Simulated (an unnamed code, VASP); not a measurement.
# ScHO2 in two plane-wave programs

Wanted: the spread between two codes on one cell, functional and k mesh. The cell is taken from a series of runs on this material, whose earlier steps may have relaxed, scaled, displaced or heated it; both programs get it as it stands.

Calculated with the unnamed code; plane waves, with VASP 6.6.1 beside it; PBEsol.

### 1. Set-up

The structure is trigonal, space group R-3m (No. 166). The conventional cell has a = 3.233 Å, b = 3.233 Å, c = 13.593 Å, α = 90.00°, β = 90.00°, γ = 120.00°. Nearest to Sc lie 6 O at 2.14 Å. Nearest to H lie 2 O at 1.22 Å. O has 1 H at 1.22 Å and 3 Sc at 2.14 Å nearest. Farther neighbours and most contacts between anions are not listed.

As a file:

```cif
data_structure
_symmetry_space_group_name_H-M 'P 1'
_symmetry_Int_Tables_number 1
_cell_length_a 4.9004
_cell_length_b 4.9004
_cell_length_c 4.9004
_cell_angle_alpha 38.524
_cell_angle_beta 38.524
_cell_angle_gamma 38.524
_cell_volume 41.02
loop_
_atom_site_label
_atom_site_type_symbol
_atom_site_fract_x
_atom_site_fract_y
_atom_site_fract_z
_atom_site_occupancy
Sc1 Sc 0.00000 0.00000 0.00000 1
H2 H 0.50000 0.50000 0.50000 1
O3 O 0.58970 0.58970 0.58970 1
O4 O 0.41030 0.41030 0.41030 1
```

### 2. The unnamed code: dielectric response, PBEsol

The unnamed code runs on its default PAW (the set named soft_2) files.

The response to a field tests empty states and converges slowly with the mesh.

Contents of input.yaml:

```yaml
crystal:
  lattice:
    - [1.6165890435, 0.9333381194, 4.5309241552]
    - [-1.6165890435, 0.9333381194, 4.5309241552]
    - [0.0, -1.8666762389, 4.5309241552]
  atoms:
    - { symbol: Sc, position: [0.0, 0.0, 0.0] }
    - { symbol: H, position: [0.5, 0.5, 0.5] }
    - { symbol: O, position: [0.589701, 0.589701, 0.589701] }
    - { symbol: O, position: [0.410299, 0.410299, 0.410299] }
kpoints:
  mp_grid: { grid: [8, 8, 8] }
hamiltonian:
  xc: pbesol
scf:
  occupations: { method: fixed }
dielectric: {}
```

Run with:

```bash
$ dft run input.yaml --threads 4 --pin off --max-ram 5529MiB --backend cpu --events-out ev --progress --plain --runs-dir out
```

Numbers of over 12 decimals in the logs are rounded to 6 here.

The program printed:

```text
Engine: dft, x86_64-unknown-linux-gnu
Pseudopotentials: kind: paw
Pseudopotential: Sc, paw, valence charge 11, recommended cutoff 420 eV (normal), Sc.paw
Pseudopotential: H, paw, valence charge 1, recommended cutoff 420 eV (normal), H.paw
Pseudopotential: O, paw, valence charge 6, recommended cutoff 420 eV (normal), O.paw
Functional definition: PBEsol
  exchange = pbesol_x
  correlation = pbesol_c
Crystal: 4 atoms, lattice volume = 41.018 Å³
Basis set: ecut = 420 eV, 831 PW (Γ), exchange–correlation on 72×72×72 points (8 copies of the dense FFT grid, shifted against one another)
Bands: 16, of which v1, the nominal top of the filled ones, is band 12 counted from 1 (11 counted from 0)
Symmetry: 12 space group operations
k-points: 150 of 512 (irreducible under 2 space group operations, time reversal used)
Non-local potential: Sc, projectors of the file, l = 0: 3, l = 1: 2, l = 2: 3, l = 3: 1
Non-local potential: H, projectors of the file, l = 0: 2, l = 1: 1
Non-local potential: O, projectors of the file, l = 0: 2, l = 1: 2, l = 2: 1
PAW form: soft (Blöchl's): semilocal exchange-correlation on the pseudo side does not see the compensation charge
PAW frozen core: Sc, regenerated for the run's functional, and the local potential with it (the file was generated under x = pbe(κ = 0.804, μ = 0.219515), c = pbe(β = 0.066725))
PAW frozen core: O, regenerated for the run's functional, and the local potential with it (the file was generated under x = pbe(κ = 0.804, μ = 0.219515), c = pbe(β = 0.066725))
PAW one-centre angular grid: Sc, 590 points (default); XC on 64 Gauss nodes
PAW one-centre angular grid: H, 110 points (default); XC on 64 Gauss nodes
PAW one-centre angular grid: O, 110 points (default); XC on 64 Gauss nodes
Initial density: superposition of atomic densities (neutral atoms: chi_scale 0, normalization atom), corrected by the library's trained network
Initial wavefunctions: pseudopotential atomic-orbital guess
Functional: x = pbesol(κ = 0.804, μ = 0.123457), c = pbesol(β = 0.046)
SCF iter   1: F=—  HF=-3254.181280 eV  |F-HF|=—  |Δ(HF+E_count)|=         —  Δρ=1.51e-2  dr2=8.26e-2  ethr=1.77e-3  ⟨swp⟩=3.2  Hψ=10248  notcnv=0  defer=260
preconditioner: auto → none  [insulator: Δε(μ)=3.731 eV  Ē_g=16.783 eV  n_scr=14 (ndim 8)  ℏωp=27.2 eV  f_vac=0.103  ε∞_Penn≈3.6]
SCF iter   2: F=—  HF=-3254.174734 eV  |F-HF|=—  |Δ(HF+E_count)|=   6.55e-3  Δρ=1.20e-2  dr2=5.29e-2  ethr=3.44e-4  ⟨swp⟩=2.0  Hψ=5027  notcnv=0  defer=286
SCF iter   3: F=—  HF=-3254.161711 eV  |F-HF|=—  |Δ(HF+E_count)|=   1.30e-2  Δρ=1.59e-3  dr2=7.21e-4  ethr=2.20e-4  ⟨swp⟩=2.0  Hψ=3613  notcnv=0  defer=286
SCF iter   4: F=—  HF=-3254.161802 eV  |F-HF|=—  |Δ(HF+E_count)|=   9.10e-5  Δρ=4.17e-4  dr2=3.45e-5  ethr=3.00e-6  ⟨swp⟩=2.3  Hψ=4373  notcnv=0  defer=298
SCF iter   5: F=—  HF=-3254.161829 eV  |F-HF|=—  |Δ(HF+E_count)|=   2.72e-5  Δρ=9.78e-5  dr2=1.58e-6  ethr=1.44e-7  ⟨swp⟩=2.1  Hψ=3152  notcnv=0  defer=4
SCF iter   6: F=—  HF=-3254.161831 eV  |F-HF|=—  |Δ(HF+E_count)|=   1.61e-6  Δρ=1.58e-5  dr2=6.03e-8  ethr=6.57e-9  ⟨swp⟩=2.0  Hψ=3276  notcnv=0
SCF iter   7: F=—  HF=-3254.161831 eV  |F-HF|=—  |Δ(HF+E_count)|=   7.95e-8  Δρ=3.62e-6  dr2=4.86e-9  ethr=2.51e-10  ⟨swp⟩=2.0  Hψ=3782  notcnv=0
SCF iter   8: F=-3254.161831 eV  HF=-3254.161831 eV  |F-HF|=9.96e-11  |Δ(HF+E_count)|=  2.90e-10  Δρ=3.50e-7  dr2=2.67e-11  ethr=1.00e-12  ⟨swp⟩=2.9  Hψ=9763  notcnv=0
SCF 1 converged in 8 iterations: F = -3254.161831 eV  dr2 = 2.67e-11
  greatest PAW one-centre occupation: 0.998 electrons in one spin orbital (limit 2), on the Sc atom at site 0 (counted from 0), in its partial waves of l = 0
NSCF: frozen V_eff on 5 k-points
DFPT response loops at Γ: preconditioner auto → none (the input reference at scf.mixing.eps_inf says where Resta's filter doesn't serve); β = 0.50; Broyden in place of MSR1
SCF converged after 8 iterations
Free energy (F): -3254.161831 eV
Harris-Foulkes:  -3254.161831 eV  (|F-HF|=9.96e-11)
Internal energy: -3254.161831 eV  (E = F + TS)
E sigma→0 (E₀):  -3254.161831 eV
Fermi energy:    5.811106 eV
--- Per-component energies (eV) ---
  E_band       = -203.250839
  E_kinetic    = 625.476943
  E_local      = -1696.943819  (includes V_loc(G=0)·N_el)
  E_nonlocal   = 176.994740
  E_hartree    = 603.024680
  E_xc         = -259.641047
  E_vxc        = -329.380792  (∫ρ·V_xc dr)
  E_paw        = -1235.695143  (= ΣΔE_a)
  E_vpaw       = -185.451454  (= ΣTr[D̂ρ^β])
  E_aug_tail   = 0.004123  (compensation charges beyond the density's cutoff)
  E_ewald      = -1467.581909
  E_core_change = 0.199601  (= ΣΔE_core)
  E_smearing   = -0.000000  (= −TS)
  E_closure    = 0.000000  (closes the sum)
  Σ components = -3254.161831   (vs F -3254.161831, Δ=0.00e0)
--- Band table (eV; the first three rows and the last of 150) ---
  k-point 0: bands = [... 8 lower, 3.5505, 5.2315, 5.2315, 5.6515, 10.4019, 10.5668, 10.5668, 11.7887]
  k-point 1: bands = [... 8 lower, 3.6326, 4.6820, 5.1066, 5.7159, 10.4202, 10.6557, 10.7808, 12.2890]
  k-point 2: bands = [... 8 lower, 3.7681, 3.8269, 4.9205, 5.6518, 10.2668, 10.9288, 11.2315, 13.0895]
  k-point 149: bands = [... 8 lower, 3.2771, 3.2771, 5.6807, 5.6807, 10.5958, 10.5958, 11.4012, 12.8727]
--- Dielectric response (ions clamped): 2 representative field directions + reference, on 150 of 512 k-points (Σ response iterations 15) ---
  k mesh reduced under 2 symmetry operations, with k and −k counted as one. Each operation leaves every solved perturbation unchanged. A smaller set is not considered because the run solves the response to a homogeneous field
  ε∞ (high-frequency dielectric tensor):
        4.074586     0.000000     0.000000
       -0.000000     4.074586     0.000000
       -0.000000     0.000000     3.968439
  Born effective charges Z* (e; rows j = field, columns β = displacement):
    site 0:
         4.21626    0.00000    0.00000
         0.00000    4.21626    0.00000
         0.00000    0.00000    2.55557
    site 1:
         0.20674    0.00000   -0.00000
         0.00000    0.20674   -0.00000
         0.00000   -0.00000    3.27716
    site 2:
        -2.21150    0.00000   -0.00000
         0.00000   -2.21150    0.00000
         0.00000    0.00000   -2.91637
    site 3:
        -2.21150    0.00000   -0.00000
         0.00000   -2.21150    0.00000
         0.00000    0.00000   -2.91637
  Z* charge neutrality: 2.918e-5 e pre-enforcement
  k-mesh period / interband length: 25.9 Å / 1.24 Å = 20.82 at k = (0.0000, 0.0000, 0.0000), direct gap 4.750 eV — 14 or more, which is no proof of convergence
```

Run time: 18 s. Hardware: 4 threads of Intel Xeon Platinum 8488C (Sapphire Rapids), shared host; peak memory 0.71 GiB.

(Continued in part 2 of 2.)

[Lines on the potential files, build, host, timing and source positions are cut from VASP's logs without a mark.]

[Logs are printed without paths, hosts, clocks, repeated set-up lines and the standing remarks that a program may print on its own settings, such as how far it seeks lower states.]

[Hosts, paths, dates, database ids (printed as entryN), source tags and the programs' standing remarks are cut or masked in the printed files.]

[VASP runs that did not converge can be left out without a line of their own.]
